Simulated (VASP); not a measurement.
# LiNi3O3F (P4/mmm) in VASP: a series of runs, part 2 of 2

VASP 6.6.1.

## Step 3: Electric field gradients, PBEsol+U, collinear spin, ferromagnetic start

INCAR

```
PREC = Accurate
ENCUT = 520
EDIFF = 1E-8
ISMEAR = -1
SIGMA = 0.02
LREAL = False
LASPH = True
NELM = 150
ALGO = Normal
ISIF = 2
LWAVE = False
LCHARG = False
ISPIN = 2
MAGMOM = 1.7 1.7 1.7 0 0 0 0 0
LORBIT = 11
LMAXMIX = 4
LDAU = True
LDAUTYPE = 2
LDAUL = 2 -1 -1 -1
LDAUU = 4 0 0 0
LDAUJ = 0 0 0 0
LDAUPRINT = 1
GGA = PS
LEFG = True
NBANDS = 43
```

KPOINTS

```
regular mesh
0
Gamma
  7 7 3
```

POSCAR

```
LiNi3O3F
1.0
    2.9623610000      0.0000000000      0.0000000000
    0.0000000000      2.9623610000      0.0000000000
    0.0000000000      0.0000000000      8.5238950000
Ni F O Li
3 1 3 1
Direct
    0.5000000000      0.5000000000      0.2448336447
    0.0000000000      0.0000000000      0.0000000000
    0.5000000000      0.5000000000      0.7551663553
    0.5000000000      0.5000000000      0.5000000000
    0.0000000000      0.0000000000      0.2488408123
    0.5000000000      0.5000000000      0.0000000000
    0.0000000000      0.0000000000      0.7511591877
    0.0000000000      0.0000000000      0.5000000000
```

Potentials or basis: VASP PAW PBE potentials, release 64 (Ni, F, O, Li_sv).

Run with:

```sh
$ cat potpaw_PBE.64/Ni/POTCAR potpaw_PBE.64/F/POTCAR potpaw_PBE.64/O/POTCAR potpaw_PBE.64/Li_sv/POTCAR > POTCAR
$ mpirun -np 1 vasp_std > vasp.out
```

OUTCAR:

```text
PREC = Accurate
   ENCUT = 520
   EDIFF = 1E-8
   ISMEAR = -1
   LREAL = False
   LASPH = True
   NELM = 150
   ISIF = 2
   ISPIN = 2
   LORBIT = 11
   GGA = PS

 ion  position               nearest neighbor table
   1  0.500  0.500  0.245-   6 2.09   5 2.09   5 2.09   5 2.09   5 2.09   4 2.18   2 2.96   2 2.96
                             2 2.96   2 2.96
   2  0.000  0.000  0.000-   6 2.09   6 2.09   6 2.09   6 2.09   7 2.12   5 2.12   3 2.96   3 2.96
                             1 2.96   3 2.96   1 2.96   1 2.96   3 2.96   1 2.96
   3  0.500  0.500  0.755-   6 2.09   7 2.09   7 2.09   7 2.09   7 2.09   4 2.18   2 2.96   2 2.96
                             2 2.96   2 2.96
   4  0.500  0.500  0.500-   8 2.09   8 2.09   8 2.09   8 2.09   1 2.18   3 2.18
   5  0.000  0.000  0.249-   1 2.09   1 2.09   1 2.09   1 2.09   2 2.12   8 2.14
   6  0.500  0.500  0.000-   1 2.09   3 2.09   2 2.09   2 2.09   2 2.09   2 2.09
   7  0.000  0.000  0.751-   3 2.09   3 2.09   3 2.09   3 2.09   2 2.12   8 2.14
   8  0.000  0.000  0.500-   4 2.09   4 2.09   4 2.09   4 2.09   7 2.14   5 2.14

  LATTYP: Found a simple tetragonal cell.
 ALAT       =     2.9623610000
 C/A-ratio  =     2.8773991421

  Lattice vectors:

 A1 = (   2.9623610000,   0.0000000000,   0.0000000000)
 A2 = (   0.0000000000,   2.9623610000,   0.0000000000)
 A3 = (   0.0000000000,   0.0000000000,   8.5238950000)

Analysis of symmetry for initial positions (statically):
=====================================================================
 Subroutine PRICEL returns:
 Original cell was already a primitive cell.

 Routine SETGRP: Setting up the symmetry group for a
 simple tetragonal supercell.

 Subroutine GETGRP returns: Found 16 space group operations
 (whereof 16 operations were pure point group operations)
 out of a pool of 16 trial point group operations.

The static configuration has the point symmetry D_4h.

Analysis of symmetry for dynamics (positions and initial velocities):
=====================================================================
 Subroutine PRICEL returns:
 Original cell was already a primitive cell.

 Routine SETGRP: Setting up the symmetry group for a
 simple tetragonal supercell.

 Subroutine GETGRP returns: Found 16 space group operations
 (whereof 16 operations were pure point group operations)
 out of a pool of 16 trial point group operations.

The dynamic configuration has the point symmetry D_4h.

Analysis of structural, dynamic, and magnetic symmetry:
=====================================================================
 Subroutine PRICEL returns:
 Original cell was already a primitive cell.

 Routine SETGRP: Setting up the symmetry group for a
 simple tetragonal supercell.

 Subroutine GETGRP returns: Found 16 space group operations
 (whereof 16 operations were pure point group operations)
 out of a pool of 16 trial point group operations.

The overall configuration has the point symmetry D_4h.
[... 1155 lines left out ...]
      5     -11.7634      1.00000
      6      -0.8923      1.00000
[... 869 lines left out ...]
     40      16.9127      0.00000
     41      16.9326      0.00000
 [bands above 41 left out]

------------------------ aborting loop because EDIFF is reached ----------------------------------------

  FORCE on cell =-STRESS in cart. coord.  units (eV):
  Direction    XX          YY          ZZ          XY          YZ          ZX
  --------------------------------------------------------------------------------------
  -------------------------------------------------------------------------------------
  Total       -4.4859981     -4.4859981     -4.1383877      0.0000000      0.0000000     -0.0000000
  in kB      -96.0850042    -96.0850042    -88.6395820      0.0000000      0.0000000     -0.0000000
  external PRESSURE =     -93.6031968 kB  Pullay stress =       0.0000000 kB

 VOLUME and BASIS-vectors are now :
 -----------------------------------------------------------------------------
  energy-cutoff  :      520.00
  volume of cell :       74.80
      direct lattice vectors                 reciprocal lattice vectors
     2.962361000  0.000000000  0.000000000     0.337568581  0.000000000  0.000000000
     0.000000000  2.962361000  0.000000000     0.000000000  0.337568581  0.000000000
     0.000000000  0.000000000  8.523895000     0.000000000  0.000000000  0.117317259

 POSITION                                       TOTAL-FORCE (eV/Angst)
 -----------------------------------------------------------------------------------
      1.48118      1.48118      2.08694         0.000000      0.000000     -0.115265
      0.00000      0.00000      0.00000         0.000000      0.000000      0.000000
      1.48118      1.48118      6.43696         0.000000     -0.000000      0.115265
      1.48118      1.48118      4.26195         0.000000      0.000000      0.000000
      0.00000      0.00000      2.12109        -0.000000      0.000000     -0.123756
      1.48118      1.48118      0.00000         0.000000      0.000000      0.000000
      0.00000      0.00000      6.40280        -0.000000     -0.000000      0.123756
      0.00000      0.00000      4.26195         0.000000      0.000000      0.000000
 -----------------------------------------------------------------------------------
    total drift:                                0.000000     -0.000000      0.000000

  FREE ENERGIE OF THE ION-ELECTRON SYSTEM (eV)
  ---------------------------------------------------
  free  energy   TOTEN  =       -43.3848774337 eV

  energy  without entropy=      -43.3848774337  energy(sigma->0) =      -43.38487743

 Electric field gradients (V/A^2)
---------------------------------------------------------------------
 ion       V_xx      V_yy      V_zz      V_xy      V_xz      V_yz
---------------------------------------------------------------------
   1     -20.482   -20.482    40.964    -0.000     0.000     0.000
   2       3.946     3.946    -7.893    -0.000     0.000    -0.000
   3     -20.482   -20.482    40.964     0.000    -0.000    -0.000
   4     -27.586   -27.586    55.172     0.000    -0.000    -0.000
   5      15.041    15.041   -30.082    -0.000     0.000    -0.000
   6      -2.977    -2.977     5.955    -0.000    -0.000     0.000
   7      15.041    15.041   -30.082    -0.000     0.000    -0.000
   8       0.562     0.562    -1.124    -0.000     0.000    -0.000
---------------------------------------------------------------------

 Electric field gradients after diagonalization (V/A^2)
 (convention: |V_zz| > |V_xx| > |V_yy|)
----------------------------------------------------------------------
 ion       V_xx      V_yy      V_zz     asymmetry (V_yy - V_xx)/ V_zz
----------------------------------------------------------------------
   1     -20.482   -20.482    40.964       0.000
   2       3.946     3.946    -7.893       0.000
   3     -20.482   -20.482    40.964       0.000
   4     -27.586   -27.586    55.172       0.000
   5      15.041    15.041   -30.082       0.000
   6      -2.977    -2.977     5.955       0.000
   7      15.041    15.041   -30.082       0.000
   8       0.562     0.562    -1.124       0.000
----------------------------------------------------------------------

           NMR quadrupolar parameters

 Cq : quadrupolar parameter    Cq=e*Q*V_zz/h
 eta: asymmetry parameters     (V_yy - V_xx)/ V_zz
 Q  : nuclear electric quadrupole moment in mb (millibarn)
----------------------------------------------------------------------
 ion       Cq(MHz)       eta       Q (mb)
----------------------------------------------------------------------
   1       0.099       0.000       1.000
   2      -0.019       0.000       1.000
   3       0.099       0.000       1.000
   4       0.133       0.000       1.000
   5      -0.073       0.000       1.000
   6       0.014       0.000       1.000
   7      -0.073       0.000       1.000
   8      -0.003       0.000       1.000
----------------------------------------------------------------------

 total charge

# of ion       s       p       d       tot
------------------------------------------
    1        0.333   0.394   8.191   8.918
    2        0.343   0.416   8.223   8.982
    3        0.333   0.394   8.191   8.918
    4        1.731   4.356   0.000   6.086
    5        1.542   3.427   0.000   4.969
    6        1.544   3.440   0.000   4.983
    7        1.542   3.427   0.000   4.969
    8        2.013   0.046   0.000   2.059
--------------------------------------------------
tot          9.380  15.899  24.605  49.884

 magnetization (x)

# of ion       s       p       d       tot
------------------------------------------
    1        0.013   0.015   1.722   1.750
    2        0.007   0.008   1.698   1.713
    3        0.013   0.015   1.722   1.750
    4        0.004   0.040   0.000   0.044
    5        0.018   0.186   0.000   0.204
    6        0.023   0.219   0.000   0.243
    7        0.018   0.186   0.000   0.204
    8        0.000   0.001   0.000   0.002
--------------------------------------------------
tot          0.098   0.671   5.142   5.910
```

It took 2.3 min on 1 thread of Intel Xeon Platinum 8375C at 2.90GHz (Ice Lake), shared host; peak memory 0.27 GiB.

What came out:

```yaml
Free_energy: -43.3849 eV
Largest_force: 0.124 eV/Å
Band_gap_on_the_k_mesh: 1.19 eV (least direct gap 1.64 eV)
Net_moment: 6.00 μB per cell
Site_moments: Ni +1.75, +1.71 (each value once); F +0.04; O +0.20, +0.24 (each value once); Li +0.00 μB
Largest_electric_field_gradient_by_atom: Ni +41.0, -7.9 (each value once); F +55.2; O -30.1, +6.0 (each value once); Li -1.1 V/Å²
Valence_electrons_inside_the_program's_atomic_spheres: Ni 8.92, 8.98 (each value once); F 6.09; O 4.97, 4.98 (each value once); Li 2.06
```

Forces in eV/Å, atoms in the order of the input:
```
Ni   0.000  0.000 -0.115
Ni   0.000  0.000  0.000
Ni   0.000  0.000  0.115
F    0.000  0.000  0.000
O    0.000  0.000 -0.124
O    0.000  0.000  0.000
O    0.000  0.000  0.124
Li   0.000  0.000  0.000
```

Electric field gradients, principal values (V/Å²):
| atom | least | middle | greatest (by size) |
| --- | --- | --- | --- |
| 1 Ni | -20.482 | -20.482 | 40.964 |
| 2 Ni | 3.946 | 3.946 | -7.893 |
| 3 Ni | -20.482 | -20.482 | 40.964 |
| 4 F | -27.586 | -27.586 | 55.172 |
| 5 O | 15.041 | 15.041 | -30.082 |
| 6 O | -2.977 | -2.977 | 5.955 |
| 7 O | 15.041 | 15.041 | -30.082 |
| 8 Li | 0.562 | 0.562 | -1.124 |

Eigenvalues of the final occupation matrices:
| site | spin | trace | eigenvalues |
| --- | --- | --- | --- |
| site 1 d | 1 | 4.97 | 0.98 0.98 0.98 1.02 1.03 |
| site 1 d | 2 | 3.25 | 0.14 0.18 0.97 0.97 0.97 |
| site 2 d | 1 | 4.97 | 0.98 0.98 0.98 1.02 1.03 |
| site 2 d | 2 | 3.28 | 0.17 0.19 0.97 0.97 0.97 |
| site 3 d | 1 | 4.97 | 0.98 0.98 0.98 1.02 1.03 |
| site 3 d | 2 | 3.25 | 0.14 0.18 0.97 0.97 0.97 |

Caveat: the cutoff is under 1.25 times the usual one of these potentials, so pressure, stress and relaxed cells hold a basis-set (Pulay) error; without QUAD_EFG the Cq values of the log hold for a quadrupole moment of 1 mb, not for the nuclei; the PAW data sets were made with another functional, which shifts forces and pressure a little. A k mesh can miss the band edges.
